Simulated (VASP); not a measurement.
# Ta2O5 (I4mm) in VASP: single point with PBEsol

Aim: the single point of Ta2O5 with PBEsol.

Program: VASP 6.6.1. These are calculated values, not measurements. Logs are shortened: lines on timing, memory, paths and dates and some standing lists are left out, and cuts for length are marked.

### 1 The cell of the first run

Symmetry: I4mm, No. 107, tetragonal system. Conventional cell: a = 5.241 Å, b = 5.241 Å, c = 9.583 Å, α = 90.00°, β = 90.00°, γ = 90.00°. Within 2.5 Å of Ta (site symmetry 4mm) lie 5 O at 1.89 to 2.03 Å. Ta (site symmetry 4mm) has 5 O at 1.88 to 1.92 Å within 2.5 Å. Within 2.5 Å of O (site symmetry 4mm) lie 2 Ta at 1.88 to 2.03 Å. O (site symmetry m) has 2 Ta at 1.89 to 1.92 Å within 2.5 Å.

### 2 Single point, PBEsol (atom 1 (Ta) moved -0.150 Å towards its neighbour atom 2 (Ta) at 3.769 Å)

INCAR

```
  PREC = Accurate
  ENCUT = 700
  EDIFF = 1E-6
  ISMEAR = 0
  SIGMA = 0.05
  LREAL = False
  LASPH = True
  NELM = 120
  ALGO = Normal
  ISIF = 2
  LWAVE = False
  LCHARG = False
  GGA = PS
  NBANDS = 37
  GGA_COMPAT = False
```

KPOINTS

```
Automatic mesh
0
Gamma
  8 8 8
```

POSCAR

```
Ta2O5
1.0
   -2.6203667672      2.6203667672      4.7914434112
    2.6203667672     -2.6203667672      4.7914434112
    2.6203667672      2.6203667672     -4.7914434112
Ta O
2 5
Direct
    0.2122910778      0.2122910778      0.0000000000
    0.8033618254      0.8033618254      0.0000000000
    0.0000000000      0.0000000000      0.0000000000
    0.5000000000      0.0000000000      0.0000000000
    0.0000000000      0.5000000000      0.0000000000
    0.0000000000      0.0000000000      0.5000000000
    0.5000000000      0.5000000000      0.5000000000
```

Potentials or basis: VASP PAW PBE potentials, release 64 (Ta_sv_GW, O).

On the command line:

```bash
$ cat potpaw_PBE.64/Ta_sv_GW/POTCAR potpaw_PBE.64/O/POTCAR > POTCAR
$ mpirun -np 1 vasp_std > vasp.out
```

OUTCAR:

```text
PREC = Accurate
   ENCUT = 700
   EDIFF = 1E-6
   ISMEAR = 0
   LREAL = False
   LASPH = True
   NELM = 120
   ISIF = 2
   GGA = PS

 ion  position               nearest neighbor table
   1  0.212  0.212  0.000-   4 1.89   5 1.89   7 1.89   6 1.89   3 2.03
   2  0.803  0.803  0.000-   3 1.88   4 1.92   5 1.92   6 1.92   7 1.92
   3  0.000  0.000  0.000-   2 1.88   1 2.03
   4  0.500  0.000  0.000-   1 1.89   2 1.92
   5  0.000  0.500  0.000-   1 1.89   2 1.92
   6  0.000  0.000  0.500-   1 1.89   2 1.92
   7  0.500  0.500  0.500-   1 1.89   2 1.92

  LATTYP: Found a body centered tetragonal cell.
 ALAT       =     5.2407335344
 C/A-ratio  =     1.8285392225

  Lattice vectors:

 A1 = (  -2.6203667672,   2.6203667672,   4.7914434112)
 A2 = (   2.6203667672,  -2.6203667672,   4.7914434112)
 A3 = (   2.6203667672,   2.6203667672,  -4.7914434112)

Analysis of symmetry for initial positions (statically):
=====================================================================
 Subroutine PRICEL returns:
 Original cell was already a primitive cell.

 Routine SETGRP: Setting up the symmetry group for a
 body centered tetragonal supercell.

 Subroutine GETGRP returns: Found  8 space group operations
 (whereof  8 operations were pure point group operations)
 out of a pool of 16 trial point group operations.

The static configuration has the point symmetry C_4v.

Analysis of symmetry for dynamics (positions and initial velocities):
=====================================================================
 Subroutine PRICEL returns:
 Original cell was already a primitive cell.

 Routine SETGRP: Setting up the symmetry group for a
 body centered tetragonal supercell.

 Subroutine GETGRP returns: Found  8 space group operations
 (whereof  8 operations were pure point group operations)
 out of a pool of 16 trial point group operations.

The dynamic configuration has the point symmetry C_4v.

 Subroutine INISYM returns: Found  8 space group operations
 (whereof  8 operations are pure point group operations),
 and found     1 'primitive' translations

----------------------------------------------------------------------------------------

                                     Primitive cell

  volume of cell :     131.5984

  direct lattice vectors                    reciprocal lattice vectors
    -2.620366767  2.620366767  4.791443411     0.000000000  0.190812983  0.104352688
     2.620366767 -2.620366767  4.791443411     0.190812983  0.000000000  0.104352688
     2.620366767  2.620366767 -4.791443411     0.190812983  0.190812983  0.000000000

  length of vectors
     6.057274466  6.057274466  6.057274466     0.217483512  0.217483512  0.269850309

  position of ions in fractional coordinates (direct lattice)
     0.212291078  0.212291078  0.000000000
     0.803361825  0.803361825  0.000000000
     0.000000000  0.000000000  0.000000000
     0.500000000  1.000000000  0.000000000
     1.000000000  0.500000000  0.000000000
     0.000000000  0.000000000  0.500000000
     0.500000000  0.500000000  0.500000000

  ion indices of the primitive-cell ions
   primitive index   ion index
                 1           1
                 2           2
                 3           3
                 4           4
                 5           5
                 6           6
                 7           7

----------------------------------------------------------------------------------------

 KPOINTS: Automatic mesh

Automatic generation of k-mesh.
 Grid dimensions read from file:
 generate k-points for:    8    8    8

 Generating k-lattice:

  Cartesian coordinates                     Fractional coordinates (reciprocal lattice)
     0.000000000  0.023851623  0.013044086     0.125000000 -0.000000000  0.000000000
     0.023851623  0.000000000  0.013044086    -0.000000000  0.125000000  0.000000000
     0.023851623  0.023851623  0.000000000     0.000000000  0.000000000  0.125000000

  Length of vectors
     0.027185439  0.027185439  0.033731289

  Shift w.r.t. Gamma in fractional coordinates (k-lattice)
     0.000000000  0.000000000  0.000000000

 Subroutine IBZKPT returns following result:
 ===========================================

 Found     59 irreducible k-points:

 Following reciprocal coordinates:
            Coordinates               Weight
  0.000000  0.000000  0.000000      1.000000
  0.125000 -0.000000  0.000000      8.000000
  0.250000 -0.000000  0.000000      8.000000
  0.375000 -0.000000  0.000000      8.000000
  0.500000 -0.000000  0.000000      4.000000
  0.125000  0.125000  0.000000      8.000000
[... 16 lines left out ...]
  0.250000  0.125000  0.125000     16.000000
  0.375000  0.125000  0.125000      8.000000
 [... further k-points ...]
   k-points           NKPTS =     59   k-points in BZ     NKDIM =     59   number of bands    NBANDS=     37
   number of dos      NEDOS =    301   number of ions     NIONS =      7
   total plane-waves  NPLWV = 157464
   dimension x,y,z NGX =    54 NGY =   54 NGZ =   54
   dimension x,y,z NGXF=   108 NGYF=  108 NGZF=  108
   ions per type =               2   5
   NGX,Y,Z   is equivalent  to a cutoff of  14.82, 14.82, 14.82 a.u.
   NGXF,Y,Z  is equivalent  to a cutoff of  29.64, 29.64, 29.64 a.u.
 SYSTEM =  unknown system
   PREC   = accura    normal or accurate (medium, high low for compatibility)
   ISTART =      0    job   : 0-new  1-cont  2-samecut
   ICHARG =      2    charge: 1-file 2-atom 10-const
   ISPIN  =      1    spin polarized calculation?
   LNONCOLLINEAR =      F non collinear calculations
   LSORBIT =      F    spin-orbit coupling
   LASPH  =      T    aspherical Exc in radial PAW
   ENCUT  =  700.0 eV  51.45 Ry    7.17 a.u.  13.07 13.07 13.07*2*pi/ulx,y,z
   NELM   =    120;   NELMIN=  2; NELMDL= -5     # of ELM steps
   EDIFF  = 0.1E-05   stopping-criterion for ELM
   LREAL  =      F    real-space projection
   EDIFFG = 0.1E-04   stopping-criterion for IOM
   NSW    =      0    number of steps for IOM
   IBRION =     -1    ionic relax: 0-MD 1-quasi-New 2-CG
   NFREE  =      0    steps in history (QN), initial steepest desc. (CG)
   ISIF   =      2    stress and relaxation
   ISYM   =      2    0-nonsym 1-usesym 2-fastsym
   POTIM  = 0.5000    time-step for ionic-motion
   TEBEG  =    0.0;   TEEND  =   0.0 temperature during run
   PSTRESS=    0.0 pullay stress
   NELECT =      56.0000    total number of electrons
   NUPDOWN=      -1.0000    fix difference up-down
   EMIN   =  10.00;   EMAX   =-10.00  energy-range for DOS
   EFERMI =   0.00;   METHOD = LEGACY
   ISMEAR =     0;   SIGMA  =   0.05  broadening in eV -4-tet -1-fermi 0-gaus
   EFERMI_NEDOS =   21; number of points for ismear=-14 and -15
   IALGO  =     38    algorithm
   IMIX   =      4    mixing-type and parameters
     AMIX     =   0.40;   BMIX     =  1.00
     AMIX_MAG =   1.60;   BMIX_MAG =  1.00
  volume/ion in A,a.u.               =      18.80       126.87
  Fermi-wavevector in a.u.,A,eV,Ry     =   1.231366  2.326945 20.630017  1.516263
  Thomas-Fermi vector in A             =   2.366179
   LORBIT       =      0    0 simple, 1 ext, 2 COOP (PROOUT), +10 PAW based schemes
   GGA     = PS    functional components
   LHFCALC =     F    Hartree Fock is set to
   AEXX    =    0.0000 exact exchange contribution
   IVDW    =     0    specifies the selected vdW correction
   LEPSILON=     F    determine dielectric tensor
   LRPA    =     F    only Hartree local field effects (RPA)
 non-spin polarized calculation
 Gauss-broadening in eV      SIGMA  =   0.05
  energy-cutoff  :      700.00
  volume of cell :      131.60
 maximum number of plane-waves:      5560
 NGX is ok and might be reduce to    54
   NGX = 27   NGY = 27   NGZ = 27

 number of electron      55.9999999 magnetization

 Free energy of the ion-electron system (eV)
  ---------------------------------------------------
  ext. energy  EPLUGINS =         0.00000000
  ---------------------------------------------------
  free energy    TOTEN  =       -74.94530450 eV

  energy without entropy =      -74.94530450  energy(sigma->0) =      -74.94530450

 E-fermi :   1.3309     XC(G=0):  -8.3080

 val. band max:        1.0564931208   @ k =   0.0000   0.0000   0.0000
 cond. band min:       2.8934404030   @ k =   0.0000   0.0000   0.0000
 fundamental gap:      1.8369472823
 Fermi energy:         1.3309393442

 k-point     1 :       0.0000    0.0000    0.0000
  band No.  band energies     occupation
      1     -67.1439      2.00000
      2     -67.0905      2.00000
      3     -33.8361      2.00000
      4     -33.7698      2.00000
      5     -33.7652      2.00000
      6     -33.7652      2.00000
[... 29 lines left out ...]
     36       7.6549      0.00000
     37       7.9859      0.00000

 k-point     2 :       0.1250   -0.0000    0.0000
  band No.  band energies     occupation
      1     -67.1439      2.00000
      2     -67.0905      2.00000
      3     -33.8364      2.00000
      4     -33.7754      2.00000
      5     -33.7609      2.00000
      6     -33.7555      2.00000
[... 29 lines left out ...]
     36       7.4965      0.00000
     37       7.8839      0.00000

 k-point     3 :       0.2500   -0.0000    0.0000
  band No.  band energies     occupation
      1     -67.1439      2.00000
      2     -67.0905      2.00000
      3     -33.8375      2.00000
      4     -33.7788      2.00000
      5     -33.7495      2.00000
      6     -33.7411      2.00000
[... 29 lines left out ...]
     36       7.0464      0.00000
     37       7.6639      0.00000
[... 761 lines left out ...]
 k-point    23 :       0.2500    0.1250    0.1250
  band No.  band energies     occupation
      1     -67.1439      2.00000
      2     -67.0905      2.00000
      3     -33.8371      2.00000
      4     -33.7776      2.00000
      5     -33.7632      2.00000
      6     -33.7343      2.00000
[... 29 lines left out ...]
     36       7.1831      0.00000
     37       7.6647      0.00000

 k-point    24 :       0.3750    0.1250    0.1250
  band No.  band energies     occupation
      1     -67.1438      2.00000
      2     -67.0905      2.00000
      3     -33.8370      2.00000
      4     -33.7787      2.00000
      5     -33.7531      2.00000
      6     -33.7473      2.00000
[... 29 lines left out ...]
     36       6.8475      0.00000
     37       7.9717      0.00000

 [... further k-points ...]

------------------------ aborting loop because EDIFF is reached ----------------------------------------

  FORCE on cell =-STRESS in cart. coord.  units (eV):
  Direction    XX          YY          ZZ          XY          YZ          ZX
  --------------------------------------------------------------------------------------
  -------------------------------------------------------------------------------------
  Total        4.4600757      4.4600757     -5.7456532      0.0000000     -0.0000000      0.0000000
  in kB       54.3003077     54.3003077    -69.9518934      0.0000000     -0.0000000      0.0000000
  external PRESSURE =      12.8829073 kB  Pullay stress =       0.0000000 kB

 VOLUME and BASIS-vectors are now :
 -----------------------------------------------------------------------------
  energy-cutoff  :      700.00
  volume of cell :      131.60
      direct lattice vectors                 reciprocal lattice vectors
    -2.620366767  2.620366767  4.791443411     0.000000000  0.190812983  0.104352688
     2.620366767 -2.620366767  4.791443411     0.190812983  0.000000000  0.104352688
     2.620366767  2.620366767 -4.791443411     0.190812983  0.190812983  0.000000000

 POSITION                                       TOTAL-FORCE (eV/Angst)
 -----------------------------------------------------------------------------------
      0.00000      0.00000      2.03436         0.000000      0.000000     -4.250130
      0.00000      0.00000      7.69853         0.000000      0.000000      1.804962
      0.00000      0.00000      0.00000         0.000000      0.000000      1.169787
     -1.31018      1.31018      2.39572        -0.413527      0.413527      0.318845
      1.31018     -1.31018      2.39572         0.413527     -0.413527      0.318845
      1.31018      1.31018     -2.39572        -0.413527     -0.413527      0.318845
      1.31018      1.31018      2.39572         0.413527      0.413527      0.318845
 -----------------------------------------------------------------------------------
    total drift:                               -0.000000     -0.000000     -0.000264

  FREE ENERGIE OF THE ION-ELECTRON SYSTEM (eV)
  ---------------------------------------------------
  free  energy   TOTEN  =       -74.9453045001 eV

  energy  without entropy=      -74.9453045001  energy(sigma->0) =      -74.94530450
```

It took 10 min on 1 thread of Intel Xeon Platinum 8488C (Sapphire Rapids), shared host; peak memory 0.65 GiB.

Results:

| Property | Result |
| --- | --- |
| Free energy | -74.9453 eV |
| Pressure | 1.3 GPa |
| Largest force | 4.250 eV/Å |
| Band gap on the k mesh | 1.84 eV |

Forces in eV/Å, atoms in the order of the input:
```
Ta   0.000  0.000 -4.250
Ta   0.000  0.000  1.805
O    0.000  0.000  1.170
O   -0.414  0.414  0.319
O    0.414 -0.414  0.319
O   -0.414 -0.414  0.319
O    0.414  0.414  0.319
```

Caveat: the cell differs from its parent crystal (atom 1 (Ta) moved -0.150 Å towards its neighbour atom 2 (Ta) at 3.769 Å); the stress differs along the axes, from -7 to 5 GPa; the PAW data sets were made with another functional, which shifts forces and pressure a little; spin-orbit coupling is left out, which moves the levels of the heavy elements.
